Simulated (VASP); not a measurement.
# V: convergence, spin susceptibility from a Zeeman field

V, P6_3/mmc (no. 194), 2 atoms in the cell. PBE, Zeeman field on the spins; PAW potentials V_sv (PBE set). VASP 6.6.1.

Wanted: spin response within 6 %; stoner enhancement within 4 %.

POSCAR:
```
V
1.0
    2.6042941027      0.0000000000      0.0000000000
   -1.3021470513      2.2553848518      0.0000000000
    0.0000000000      0.0000000000      4.7233360000
V
2
Direct
    0.3333333333      0.6666666667      0.2500000000
    0.6666666667      0.3333333333      0.7500000000
```

The series start from Electronic algorithm: Normal; Cutoff (eV): 430; Field BEXT (eV): 0.01; SCF threshold (eV): 1e-7; k-point spacing (1/Å): 0.13; Smearing: MP 0.1. Each series keeps the choices made before it, and each single choice may use up half of a tolerance. Times cover all steps of a run.

## Electronic algorithm

| Electronic algorithm | Spin response (muB per atom per eV) | Stoner enhancement | Time (s) |
|---|---|---|---|
| Normal | 4.659 | 2.791 | 393 |
| Fast | 4.659 | 2.791 | 312 |

Chosen: Normal; no other choice that stays within half of the tolerance saves 30 % of the time.

## Cutoff (eV)

| Cutoff (eV) | Spin response (muB per atom per eV) | Stoner enhancement | Time (s) |
|---|---|---|---|
| 300 | 4.662 | 2.792 | 245 |
| 360 | 4.659 | 2.791 | 263 |
| 430 | 4.659 | 2.791 | 393 |
| 520 | 4.659 | 2.791 | 473 |
| 600 (reference) | 4.66 | 2.791 | 468 |

Chosen: 300, the loosest value from which every tighter one stays within half of the tolerance.

## Field BEXT (eV)

| Field BEXT (eV) | Spin response (muB per atom per eV) | Stoner enhancement |
|---|---|---|
| 0.05 | 5.222 | 3.09 |
| 0.02 | 4.749 | 2.839 |
| 0.01 | 4.662 | 2.792 |
| 0.005 (reference) | 4.638 | 2.779 |

Chosen: 0.01.

## SCF threshold (eV)

| SCF threshold (eV) | Spin response (muB per atom per eV) | Stoner enhancement | Time (s) |
|---|---|---|---|
| 1e-5 | 4.659 | 2.79 | 187 |
| 1e-6 | 4.661 | 2.792 | 202 |
| 1e-7 | 4.662 | 2.792 | 245 |
| 1e-8 (reference) | 4.662 | 2.792 | 268 |

Chosen: 1e-5.

## k-point spacing (1/Å)

| k-point spacing (1/Å) | Spin response (muB per atom per eV) | Stoner enhancement |
|---|---|---|
| 0.25 | 2.609 | 1.992 |
| 0.18 | 7.315 | 3.768 |
| 0.13 | 4.659 | 2.79 |
| 0.1 | 5.558 | 3.064 |
| 0.08 (reference) | 5.133 | 2.922 |

Chosen: 0.08; the next looser run is off by more than half of the tolerance, so convergence isn't shown beyond this value.

## Smearing

| Smearing | Spin response (muB per atom per eV) | Stoner enhancement |
|---|---|---|
| MP 0.2 | 5.415 | 3.038 |
| MP 0.1 | 5.133 | 2.922 |
| Fermi-Dirac 0.026 | 5.329 | 2.986 |
| tetrahedron (reference) | 5.155 | 2.933 |

Chosen: tetrahedron; the one before it in the list is off by more than half of the tolerance.

These runs use the 35 × 35 × 17 mesh, and narrower widths need denser meshes.

## All choices together

| Input | Spin response (muB per atom per eV) | Stoner enhancement |
|---|---|---|
| mesh and threshold of an ordinary ground state (naive) | 5.522 | 2.967 |
| chosen settings | 5.155 | 2.933 |
| reference settings throughout | 5.177 | 2.943 |

The chosen settings stay within the tolerance of the reference run, but the reference itself isn't shown to be converged in: k-point spacing (1/Å).

## The input

INCAR.step1:
```
SYSTEM = V
  ALGO = Normal
  EDIFF = 1E-5
  ENCUT = 300
  GGA = PE
  ISMEAR = -5
  ISPIN = 2
  LASPH = .True.
  LCHARG = .True.
  LMAXMIX = 4
  LORBIT = 11
  LREAL = .False.
  LWAVE = .False.
  MAGMOM = 2*0
  NBANDS = 21
  NELM = 200
  PREC = Accurate
  SIGMA = 0.1
```

INCAR.step2, as INCAR.step1 but for:
```
- LCHARG = .True.
+ BEXT = -0.01
+ ICHARG = 11
+ LCHARG = .False.
```

INCAR.step3, as INCAR.step2 but for:
```
- BEXT = -0.01
+ BEXT = 0.01
```

INCAR.step4, as INCAR.step3 but for:
```
- BEXT = 0.01
- ICHARG = 11
+ BEXT = -0.01
+ ICHARG = 1
```

INCAR.step5, as INCAR.step4 but for:
```
- BEXT = -0.01
+ BEXT = 0.01
```

KPOINTS:
```
Automatic mesh
0
Gamma
  35 35 17
  0 0 0
```

Commands (each step's output is kept before the next begins):
```
cat potpaw_PBE.64/V_sv/POTCAR > POTCAR
cp INCAR.step1 INCAR
mpirun -np 4 vasp_std > vasp.out
cp INCAR.step2 INCAR
mpirun -np 4 vasp_std > vasp.out
cp INCAR.step3 INCAR
mpirun -np 4 vasp_std > vasp.out
cp INCAR.step4 INCAR
mpirun -np 4 vasp_std > vasp.out
cp INCAR.step5 INCAR
mpirun -np 4 vasp_std > vasp.out
```

The chosen input took VASP 6.6.1 634 s on 4 cores (Intel Xeon Platinum 8259CL @ 2.50GHz (Skylake/Cascade Lake)), a shared host.
